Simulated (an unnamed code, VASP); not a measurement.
# Cross-check of CeSi2Pd2 between VASP and the unnamed code, part 2 of 3

Aim: how closely do two programs agree when they are given the same cell, functional and k mesh? The cell is taken from a series of VASP runs on this material, whose earlier steps may have relaxed, scaled or displaced it; both programs get it as it stands.

VASP 6.6.1 and the unnamed code.

So far: Starting point; VASP: single point, PBE.

In doubt: too few empty bands were carried (step 3), so the values of those runs are not to be relied on; a part-filled 4f shell, where there is one, can sit in one of many states, so energies may not be the lowest and differences between runs may mislead; derivatives with an open 4f shell can jump between states, which bears on forces and vibrations.

### 3. The unnamed code: single point, PBE

Level of this step: the unnamed code beside VASP: Kohn-Sham DFT, plane waves, PBE (unnamed code).

The unnamed code runs on its default PAW (the set named soft_2) files.

The same cell, functional, mesh and smearing now go to the unnamed code, which takes its cutoff from its data sets.

Input file input.yaml:

```yaml
crystal:
  lattice:
    - [-2.1178150268, 2.1178150268, 4.9530901522]
    - [2.1178150268, -2.1178150268, 4.9530901522]
    - [2.1178150268, 2.1178150268, -4.9530901522]
  atoms:
    - { symbol: Ce, position: [0.0, 0.0, 0.0], spin: 1.0 }
    - { symbol: Pd, position: [0.75, 0.25, 0.5] }
    - { symbol: Pd, position: [0.25, 0.75, 0.5] }
    - { symbol: Si, position: [0.38090207, 0.38090207, 0.0] }
    - { symbol: Si, position: [0.61909793, 0.61909793, 0.0] }
hamiltonian:
  xc: pbe
  pseudopotentials: { kind: paw }
magnetization:
  spin_polarized: true
kpoints:
  mp_grid: { grid: [10, 10, 10] }
scf:
  occupations: { method: methfessel_paxton, width: 0.15 }
  n_extra_bands: 7
output:
  forces: true
  stress: true
  eigenvalues: true
```

The run is started by

```
dft run input.yaml --threads 2 --pin off --max-ram 4608MiB --backend cpu --events-out ev --progress --plain --runs-dir out
```

Numbers of over 12 decimals in the logs are rounded to 6 here.

Log:

```text
scf.n_extra_bands = 7 over 28 filled bands (N_el = 56.0): the run solves 35 bands
Engine: dft, aarch64-unknown-linux-gnu
Pseudopotentials: kind: paw
Pseudopotential: Ce, paw, valence charge 12, recommended cutoff 420 eV (normal), Ce.paw
Pseudopotential: Pd, paw, valence charge 18, recommended cutoff 420 eV (normal), Pd.paw
Pseudopotential: Si, paw, valence charge 4, recommended cutoff 420 eV (normal), Si.paw
Functional definition: PBE
  parameter kappa = 0.804
  parameter beta = 0.066725
  exchange = pbe_x(kappa = kappa, mu = beta*pi^2/3)
  correlation = pbe_c(beta = beta)
Crystal: 5 atoms, lattice volume = 88.861 Å³
Basis set: ecut = 420 eV, 1713 PW (Γ), exchange–correlation on 80×80×80 points (8 copies of the dense FFT grid, shifted against one another)
Bands: 35, of which v1, the nominal top of the filled ones, is band 28 counted from 1 (27 counted from 0)
Symmetry: 16 space group operations
Space group: I4/mmm (ITA 139), of the structure as read, at distance tolerance 4.5e-5 Å
Magnetic group: BNS 139.531 (UNI 1191), of the structure as read, at distance tolerance 4.5e-5 Å
k-points: 102 of 1000
Non-local potential: Ce, projectors of the file, l = 0: 3, l = 1: 2, l = 2: 2, l = 3: 3
Non-local potential: Pd, projectors of the file, l = 0: 2, l = 1: 2, l = 2: 2, l = 3: 1
Non-local potential: Si, projectors of the file, l = 0: 2, l = 1: 2, l = 2: 2
PAW form: soft (Blöchl's): semilocal exchange-correlation on the pseudo side does not see the compensation charge
PAW one-centre angular grid: Ce, 590 points (default); XC on 64 Gauss nodes
PAW one-centre angular grid: Pd, 590 points (default); XC on 64 Gauss nodes
PAW one-centre angular grid: Si, 110 points (default); XC on 64 Gauss nodes
Initial density: superposition of atomic densities (chi_scale 0.1, normalization cell, long waves kept (reshape's long-wave potential 0.00 eV rms))
Starting moments: Σ|m| = 1 μB on 1 of 5 sites
Initial wavefunctions: pseudopotential atomic-orbital guess
Functional: x = pbe(κ = 0.804, μ = 0.219515), c = pbe(β = 0.066725)
SCF iter   1: F=—  HF=-21813.223447 eV  |F-HF|=—  |Δ(HF+E_count)|=         —  Δρ=1.46e-1 (↑1.46e-1 ↓1.46e-1)  dr2=1.21e2  dr2_m=3.42e-1  M=0.193 μB ∫|m|=0.364 μB  β_m=0.30  ethr=3.10e-3  ⟨swp⟩=5.0  Hψ=26778  notcnv=0
Mixer restart at iter 1: flushing history
preconditioner: auto → Kerker (q_TF=auto, 2.526 Å⁻¹)  [metal: Δε(μ)=0.004 eV  Ē_g=7.274 eV  σ=0.150 eV  W_gap=0.01  n_scr=30 (ndim 8)  ℏωp=24.3 eV  f_vac=0.001  D(μ)=3.32/eV (n_scr^D=32)]
spin=Collinear: Kerker preconditioning applied to the charge; magnetization (m = ρ↑ − ρ↓) channel mixes plain (no charge-response kernel on spin).
SCF iter   2: F=—  HF=-21798.377061 eV  |F-HF|=—  |Δ(HF+E_count)|=    1.48e1  Δρ=4.88e-2 (↑4.08e-2 ↓4.88e-2)  dr2=6.25e0  dr2_m=1.24e-1  M=0.434 μB ∫|m|=0.463 μB  β_m=0.33  ethr=3.10e-3  ⟨swp⟩=3.9  Hψ=20123  notcnv=0  defer=23
SCF iter   3: F=—  HF=-21797.707281 eV  |F-HF|=—  |Δ(HF+E_count)|=   6.70e-1  Δρ=2.87e-2 (↑2.63e-2 ↓2.87e-2)  dr2=1.66e0  dr2_m=5.55e-2  M=0.358 μB ∫|m|=0.377 μB  β_m=0.58  ethr=3.10e-3  ⟨swp⟩=3.7  Hψ=15421  notcnv=0  defer=7
SCF iter   4: F=—  HF=-21797.346630 eV  |F-HF|=—  |Δ(HF+E_count)|=   3.61e-1  Δρ=9.16e-3 (↑9.16e-3 ↓4.42e-3)  dr2=7.80e-2  dr2_m=2.51e-2  M=0.362 μB ∫|m|=0.450 μB  β_m=0.60  ethr=2.97e-3  ⟨swp⟩=4.1  Hψ=20394  notcnv=1  defer=4
SCF iter   5: F=—  HF=-21797.391496 eV  |F-HF|=—  |Δ(HF+E_count)|=   4.49e-2  Δρ=4.14e-3 (↑4.14e-3 ↓2.46e-3)  dr2=4.52e-2  dr2_m=2.72e-3  M=0.348 μB ∫|m|=0.450 μB  β_m=0.80  ethr=1.39e-4  ⟨swp⟩=2.5  Hψ=15196  notcnv=1
SCF iter   6: F=—  HF=-21797.443364 eV  |F-HF|=—  |Δ(HF+E_count)|=   5.19e-2  Δρ=2.03e-3 (↑2.03e-3 ↓1.48e-3)  dr2=1.14e-2  dr2_m=1.63e-3  M=0.440 μB ∫|m|=0.504 μB  β_m=0.76  ethr=8.07e-5  ⟨swp⟩=2.7  Hψ=13877  notcnv=0
SCF iter   7: F=—  HF=-21797.447112 eV  |F-HF|=—  |Δ(HF+E_count)|=   3.75e-3  Δρ=1.97e-3 (↑1.97e-3 ↓1.64e-3)  dr2=4.20e-3  dr2_m=2.27e-3  M=0.493 μB ∫|m|=0.540 μB  β_m=0.88  ethr=2.04e-5  ⟨swp⟩=2.3  Hψ=13531  notcnv=0
SCF iter   8: F=—  HF=-21797.447656 eV  |F-HF|=—  |Δ(HF+E_count)|=   5.45e-4  Δρ=9.52e-4 (↑5.62e-4 ↓9.52e-4)  dr2=2.50e-4  dr2_m=4.52e-4  M=0.565 μB ∫|m|=0.600 μB  β_m=0.94  ethr=7.50e-6  ⟨swp⟩=2.8  Hψ=13463  notcnv=0
SCF iter   9: F=—  HF=-21797.448040 eV  |F-HF|=—  |Δ(HF+E_count)|=   3.83e-4  Δρ=4.41e-4 (↑4.21e-4 ↓4.41e-4)  dr2=7.96e-5  dr2_m=1.44e-4  M=0.560 μB ∫|m|=0.600 μB  β_m=0.93  ethr=4.46e-7  ⟨swp⟩=2.8  Hψ=13197  notcnv=0
[...]
iteration 10: the input's own smearing fills from here on; a Gaussian of 0.15 eV has filled iterations ahead of it
[...]
SCF iter  14: F=—  HF=-21797.416248 eV  |F-HF|=—  |Δ(HF+E_count)|=   1.77e-4  S|Δr|=    0.00e0  Δρ=1.01e-3 (↑1.01e-3 ↓1.35e-4)  dr2=1.31e-3  dr2_m=1.88e-4  M=0.547 μB ∫|m|=0.602 μB  β_m=0.52  ethr=1.42e-7  ⟨swp⟩=2.4  Hψ=11809  notcnv=0  defer=1  recentre
SCF iter  15: F=—  HF=-21797.416190 eV  |F-HF|=—  |Δ(HF+E_count)|=   5.85e-5  S|Δr|=    0.00e0  Δρ=1.03e-4 (↑1.03e-4 ↓3.65e-5)  dr2=5.83e-6  dr2_m=3.70e-6  M=0.539 μB ∫|m|=0.593 μB  β_m=0.76  ethr=1.42e-7  ⟨swp⟩=2.2  Hψ=11596  notcnv=0
SCF iter  16: F=—  HF=-21797.416729 eV  |F-HF|=—  |Δ(HF+E_count)|=   5.39e-4  S|Δr|=    0.00e0  Δρ=8.50e-5 (↑8.50e-5 ↓2.07e-5)  dr2=1.11e-5  dr2_m=1.17e-6  M=0.538 μB ∫|m|=0.592 μB  β_m=0.71  ethr=1.04e-8  ⟨swp⟩=2.3  Hψ=12494  notcnv=0
SCF iter  17: F=—  HF=-21797.416728 eV  |F-HF|=—  |Δ(HF+E_count)|=   4.73e-7  S|Δr|=    0.00e0  Δρ=9.15e-6 (↑9.15e-6 ↓5.04e-6)  dr2=1.98e-7  dr2_m=1.12e-8  M=0.539 μB ∫|m|=0.593 μB  β_m=0.85  ethr=1.04e-8  ⟨swp⟩=1.4  Hψ=7303  notcnv=0
SCF iter  18: F=—  HF=-21797.416728 eV  |F-HF|=—  |Δ(HF+E_count)|=   1.08e-8  S|Δr|=    0.00e0  Δρ=1.36e-5 (↑1.36e-5 ↓1.38e-6)  dr2=1.99e-7  dr2_m=3.86e-8  M=0.539 μB ∫|m|=0.593 μB  β_m=0.85  ethr=1.79e-10  ⟨swp⟩=5.5  Hψ=28972  notcnv=0
iter 19 did not close the SCF: its close was put off for a magnetic moment that had not settled (scf_convergence_deferred on its scf_iter line)
SCF iter  19: F=-21797.416728 eV  HF=-21797.416728 eV  |F-HF|=4.34e-8  |Δ(HF+E_count)|=   5.85e-9  S|Δr|=    0.00e0  Δρ=6.89e-6 (↑6.89e-6 ↓1.08e-6)  dr2=4.56e-8  dr2_m=1.20e-8  M=0.539 μB ∫|m|=0.593 μB  β_m=0.93  ethr=1.79e-10  ⟨swp⟩=3.0  Hψ=23324  notcnv=0
iter 20 did not close the SCF: its close was put off for a magnetic moment that had not settled (scf_convergence_deferred on its scf_iter line)
SCF iter  20: F=-21797.416728 eV  HF=-21797.416728 eV  |F-HF|=5.51e-9  |Δ(HF+E_count)|=  6.48e-10  S|Δr|=    0.00e0  Δρ=2.61e-6 (↑2.61e-6 ↓4.41e-7)  dr2=5.91e-9  dr2_m=1.83e-9  M=0.539 μB ∫|m|=0.593 μB  β_m=0.96  ethr=8.14e-11  ⟨swp⟩=2.0  Hψ=19177  notcnv=0
SCF iter  21: F=-21797.416728 eV  HF=-21797.416728 eV  |F-HF|=1.54e-9  |Δ(HF+E_count)|=  2.55e-11  S|Δr|=    0.00e0  Δρ=1.10e-6 (↑1.10e-6 ↓1.55e-7)  dr2=1.62e-9  dr2_m=2.40e-10  M=0.539 μB ∫|m|=0.593 μB  ethr=1.05e-11  ⟨swp⟩=2.0  Hψ=19129  notcnv=0
SCF 1 converged in 21 iterations: F = -21797.416728 eV  dr2 = 1.62e-9
  greatest PAW one-centre occupation: 0.999 electrons in one spin orbital (limit 2), on the Pd atom at site 2 (counted from 0), in its partial waves of l = 0
WARN: the highest band holds -5.839e-3 of 1 at k-index 70 (spin ↑), k = (0.2000, 0.2000, 0.3000), in size over the threshold 1e-3 (by scf.eigensolver.empty_state_threshold) — raise scf.n_extra_bands (try 41 bands in all)
the search or the solves at the SCF's close seem to have found levels that the self-consistency loop had missed (the run counts 1). By its estimate they hold under 1e-12 electrons; where the run keeps them, the occupations were computed again with them
this state was not tested for a lower state beside it, because cold or Methfessel-Paxton smearing, or corrected tetrahedra, fill the levels in a way that the test cannot read (fill_not_monotonic; see scf.lower_state_search)
SCF converged after 21 iterations
Magnetization: 0.5390 μB (28.2695 up, 27.7305 down)
Absolute magnetization: 0.5934 μB (∫|ρ↑−ρ↓|, with the PAW one-centre terms)
Spin contamination: 0.0368 ħ² per cell (⟨S²⟩ above its minimum at these occupations)
Per-site moments (μB) at R_I (Å): [(0.520426, 1.327854), (-0.00865101, 1.024353), (-0.00865101, 1.024353), (-0.00263758, 0.973340), (-0.00263758, 0.973340)]
Free energy (F): -21797.416728 eV
Harris-Foulkes:  -21797.416728 eV  (|F-HF|=1.54e-9)
Internal energy: -21797.436291 eV  (E = F + TS)
E sigma→0 (E₀):  -21797.421619 eV
Entropy (-TS):   0.019563 eV (3.913 meV/atom)
Fermi energy:    14.788598 eV
--- Per-component energies (eV) ---
  E_band       = -410.870397
  E_kinetic    = 1485.777392
  E_local      = -5821.379937  (includes V_loc(G=0)·N_el)
  E_nonlocal   = 434.852266
  E_hartree    = 2443.380657
  E_xc         = -676.193084
  E_vxc        = -771.513511  (∫ρ·V_xc dr)
  E_paw        = -14001.624688  (= ΣΔE_a)
  E_vpaw       = -625.369457  (= ΣTr[D̂ρ^β])
  E_aug_tail   = 0.000430  (compensation charges beyond the density's cutoff)
  E_ewald      = -5662.249327
  E_smearing   = 0.019563  (= −TS)
  E_closure    = -0.000000  (closes the sum)
  Σ components = -21797.416728   (vs F -21797.416728, Δ=0.00e0)
--- Forces (eV/Å), atoms counted from 1 ---
  atom   1  Ce    -0.00000000     0.00000000    -0.00000000
  atom   2  Pd     0.00000000    -0.00000000     0.00000000
  atom   3  Pd     0.00000000     0.00000000     0.00000000
  atom   4  Si     0.00000000    -0.00000000     0.11068526
  atom   5  Si     0.00000000     0.00000000    -0.11068526
  max |Σ_I F_I| component: 2.08e-17 eV/Å
--- Stress (GPa, compression-positive) ---
       -0.310134      -0.000000       0.000000
       -0.000000      -0.310134      -0.000000
       -0.000000       0.000000       0.924391
  P = ⅓ Tr σ = 0.1014 GPa (1.014 kbar)
--- Band table (eV; the first three rows and the last of 204) ---
  k-point 0 ↑: bands = [... 24 lower, 13.4380, 13.5293, 13.5293, 14.2015, 14.5895, 14.5895, 14.9102, 15.1329, ... 3 higher]
  k-point 1 ↑: bands = [... 24 lower, 12.5920, 13.7782, 14.0252, 14.0676, 14.5491, 14.7244, 14.9365, 15.1364, ... 3 higher]
  k-point 2 ↑: bands = [... 24 lower, 12.5764, 13.9373, 14.1269, 14.2142, 14.4835, 14.8574, 14.9690, 15.1288, ... 3 higher]
  k-point 101 ↓: bands = [... 24 lower, 13.8958, 13.8958, 15.1970, 15.3119, 15.3119, 15.3311, 15.3448, 15.3776, ... 3 higher]
```

Run time: 60 s. Hardware: 2 threads of Arm Neoverse V2, shared host; peak memory 0.77 GiB.

The run ends at a pressure of 0.10 GPa, with forces up to 0.11 eV/Å.

### 4. Side by side

Known differences besides the potentials themselves: the data sets hold 56 valence electrons in the unnamed code (default PAW (the set named soft_2) files) and 40 in VASP; the cutoff is 420 eV in the unnamed code and 400 eV in VASP; VASP leaves aspherical gradient terms in its spheres out (LASPH is not set), the unnamed code keeps them; site moments are counted in spheres of each program's own size. Total energies have different zeros and are not compared.

Both answers:

```csv
quantity,unnamed code,VASP,difference
pressure (GPa),0.10,-0.33,+0.44
total moment (μB),0.54,0.46,+0.08
moment on Ce1 (μB),0.52,0.43,+0.09
```

Forces (eV/Å; atoms numbered as in POSCAR):

```csv
atom,"unnamed code x, y, z","VASP x, y, z"
Ce1,"0.000, 0.000, 0.000","0.000, 0.000, 0.000"
Pd2,"0.000, 0.000, 0.000","0.000, 0.000, 0.000"
Pd3,"0.000, 0.000, 0.000","0.000, 0.000, 0.000"
Si4,"0.000, 0.000, 0.111","0.000, 0.000, 0.134"
Si5,"0.000, 0.000, -0.111","0.000, 0.000, -0.134"
```

The forces differ by 8.5 meV/Å r.m.s., which is 17.4 % of the r.m.s. force of 0.05 eV/Å (both taken over all components).

### 5. VASP: single point, r2SCAN

With cell and atoms fixed, the geometry can't cause a difference; cores, projectors, grids and the points listed under the comparison can.

Input file INCAR:

```
SYSTEM = CeSi2Pd2
PREC = Accurate
ENCUT = 400
EDIFF = 1E-06
NELM = 150
ISMEAR = 1
SIGMA = 0.15
LREAL = .FALSE.
ALGO = Normal
METAGGA = R2SCAN
LASPH = .TRUE.
NBANDS = 28
ISPIN = 2
MAGMOM = 1 0 0 0 0
LMAXMIX = 6
AMIX = 0.2
BMIX = 1E-04
AMIX_MAG = 0.8
BMIX_MAG = 1E-04
LORBIT = 11
LWAVE = .FALSE.
LCHARG = .FALSE.
KPAR = 4
```

Input file POSCAR:

```
CeSi2Pd2
1.0
   -2.1178150268      2.1178150268      4.9530901522
    2.1178150268     -2.1178150268      4.9530901522
    2.1178150268      2.1178150268     -4.9530901522
Ce Pd Si
1 2 2
Direct
    0.0000000000      0.0000000000      0.0000000000
    0.7500000000      0.2500000000      0.5000000000
    0.2500000000      0.7500000000      0.5000000000
    0.3809020700      0.3809020700      0.0000000000
    0.6190979300      0.6190979300      0.0000000000
```

Input file KPOINTS:

```
Automatic mesh
0
Gamma
10 10 10
0 0 0
```

Potentials, in the order of the species: Ce, Pd and Si (PBE family, release 64).

The run is started by

```
mpirun -np 4 vasp_std
```

Log:

```text
[banner, memory and clock lines left out]
running    4 mpi-ranks, on    1 nodes
[...]
|                                                                             |
|               ----> ADVICE to this user running VASP <----                  |
|                                                                             |
|     You enforced a specific xc type in the INCAR file but a different       |
|     [... a line on the potential file left out ...]
|     I HOPE YOU KNOW WHAT YOU ARE DOING!                                     |
|                                                                             |

 LDA part: xc-table for (None), standard interpolation
 POSCAR, INCAR and KPOINTS ok, starting setup
[...]
entering main loop
       N       E                     dE             d eps       ncg     rms          rms(c)
DAV:   1     0.197509932065E+03    0.19751E+03   -0.14980E+04 11440   0.133E+03
DAV:   2    -0.694229209107E+02   -0.26693E+03   -0.24596E+03 13396   0.283E+02
DAV:   3    -0.109210601949E+03   -0.39788E+02   -0.36859E+02 15824   0.102E+02
DAV:   4    -0.111117902790E+03   -0.19073E+01   -0.18542E+01 17044   0.235E+01
[...]
DAV:  22    -0.990148109906E+02   -0.10917E-05   -0.24162E-05 16084   0.423E-02    0.626E-03
DAV:  23    -0.990148125272E+02   -0.15367E-05   -0.23396E-06 13796   0.120E-02    0.506E-03
DAV:  24    -0.990148127325E+02   -0.20522E-06   -0.11364E-06 10256   0.781E-03
   1 F= -.99014813E+02 E0= -.99014475E+02  d E =-.101287E-02  mag=     0.8646
```

OUTCAR, selected parts (step 5):

```text
  Total       -0.1149881     -0.1149881     -0.2151329      0.0000000     -0.0000000      0.0000000
  in kB       -2.0732476     -2.0732476     -3.8788693      0.0000000     -0.0000000      0.0000000
  external PRESSURE =      -2.6751215 kB  Pullay stress =       0.0000000 kB

 POSITION                                       TOTAL-FORCE (eV/Angst)
 -----------------------------------------------------------------------------------
      0.00000      0.00000      0.00000        -0.000000     -0.000000      0.000000
      0.00000      2.11782      2.47655        -0.000000     -0.000000      0.000000
      2.11782      0.00000      2.47655        -0.000000     -0.000000      0.000000
      0.00000      0.00000      3.77328         0.000000      0.000000     -0.004544
      0.00000      0.00000      6.13290        -0.000000     -0.000000      0.004544
 -----------------------------------------------------------------------------------
    total drift:                                0.000000     -0.000000     -0.000000

  FREE ENERGIE OF THE ION-ELECTRON SYSTEM (eV)
  ---------------------------------------------------
  free  energy   TOTEN  =       -99.0148127325 eV

  energy  without entropy=      -99.0137998631  energy(sigma->0) =      -99.01447511

 magnetization (x)
# of ion       s       p       d       f       tot
--------------------------------------------------
    1        0.002  -0.011   0.019   0.805   0.815
    2       -0.001   0.003  -0.003   0.000  -0.001
    3       -0.001   0.003  -0.003   0.000  -0.001
    4       -0.002  -0.001   0.000   0.000  -0.003
    5       -0.002  -0.001   0.000   0.000  -0.003
--------------------------------------------------
tot         -0.004  -0.008   0.013   0.805   0.806

[... 2 parts as in an earlier step ...]

[... 1 further part left out ...]
[key lines of the parts left out:]
E-fermi :   9.2185
```

SCAN-type functionals tend to overstate the moments of itinerant magnets.

### 6. The unnamed code: single point, r2SCAN

The same cell, functional, mesh and smearing now go to the unnamed code, which takes its cutoff from its data sets.

The cell is taken from a series of VASP runs on this material, whose earlier steps may have relaxed, scaled or displaced it; both programs get it as it stands.

Changes to input.yaml since step 3:

```diff
@@ -12,3 +12,3 @@
 hamiltonian:
-  xc: pbe
+  xc: r2scan
   pseudopotentials: { kind: paw }
@@ -25 +25,5 @@
   eigenvalues: true
+  write_density: true
+  write_potential: true
+  elf: true
+  volumetric_format: npy
```

The run is started by

```
dft run input.yaml --threads 2 --pin off --max-ram 4608MiB --backend cpu --events-out ev --progress --plain --runs-dir out
```

Log:

```text
[...]
Crystal: 5 atoms, lattice volume = 88.861 Å³
Basis set: ecut = 500 eV, 2259 PW (Γ), exchange–correlation on 180×180×180 points (64 copies of the dense FFT grid, shifted against one another)
Bands: 35, of which v1, the nominal top of the filled ones, is band 28 counted from 1 (27 counted from 0)
Symmetry: 16 space group operations
[...]
k-point 1 ↑: bands = [... 24 lower, 12.4682, 13.7235, 13.9557, 14.0887, 14.6450, 14.7393, 15.0492, 15.5463, ... 3 higher]
  k-point 2 ↑: bands = [... 24 lower, 12.4764, 13.9016, 14.1101, 14.1494, 14.5335, 14.6742, 15.2491, 15.5451, ... 3 higher]
  k-point 101 ↓: bands = [... 24 lower, 13.8693, 13.8693, 15.2842, 15.6340, 16.0653, 16.0653, 16.1505, 16.2098, ... 3 higher]
[key lines of the parts left out:]
SCF converged after 26 iterations
Magnetization: 0.8609 μB (28.4305 up, 27.5695 down)
Free energy (F): -21844.035225 eV
Fermi energy:    14.784071 eV
P = ⅓ Tr σ = -0.1006 GPa (-1.006 kbar)
```

The job ended after 2 min (2 threads; peak memory 1.3 GiB).

The run ends at a pressure of -0.10 GPa, with forces up to 0.028 eV/Å.

### 7. Comparison

What differs besides the data sets and the points named for the pairs above, as far as they apply: VASP keeps PBE cores, the unnamed code makes them for the functional; the cutoff is 500 eV in the unnamed code and 400 eV in VASP. Total energies have different zeros and are not compared.

The two programs side by side:

```csv
quantity,unnamed code,VASP,difference
pressure (GPa),-0.10,-0.27,+0.17
pressure without the unnamed code's Pulay correction (GPa),-0.20,-0.27,+0.06
total moment (μB),0.86,0.86,0.00
moment on Ce1 (μB),0.83,0.81,+0.01
```

At this near-relaxed geometry the largest component of a force difference is 24 meV/Å. The unnamed code's pressure holds a Pulay correction of 0.10 GPa; VASP's holds none.

[end of part 2 of 3]

[Lines on the potential files, build, host, timing and source positions are cut from VASP's logs without a mark.]

[Logs are printed without paths, hosts, clocks, repeated set-up lines and the standing remarks that a program may print on its own settings, such as how far it seeks lower states.]

[Hosts, paths, dates, database ids (printed as entryN), source tags and the programs' standing remarks are cut or masked in the printed files.]

[The remark on too few empty bands rests on warnings of the unnamed-code runs; the VASP runs of these pairs gave none.]
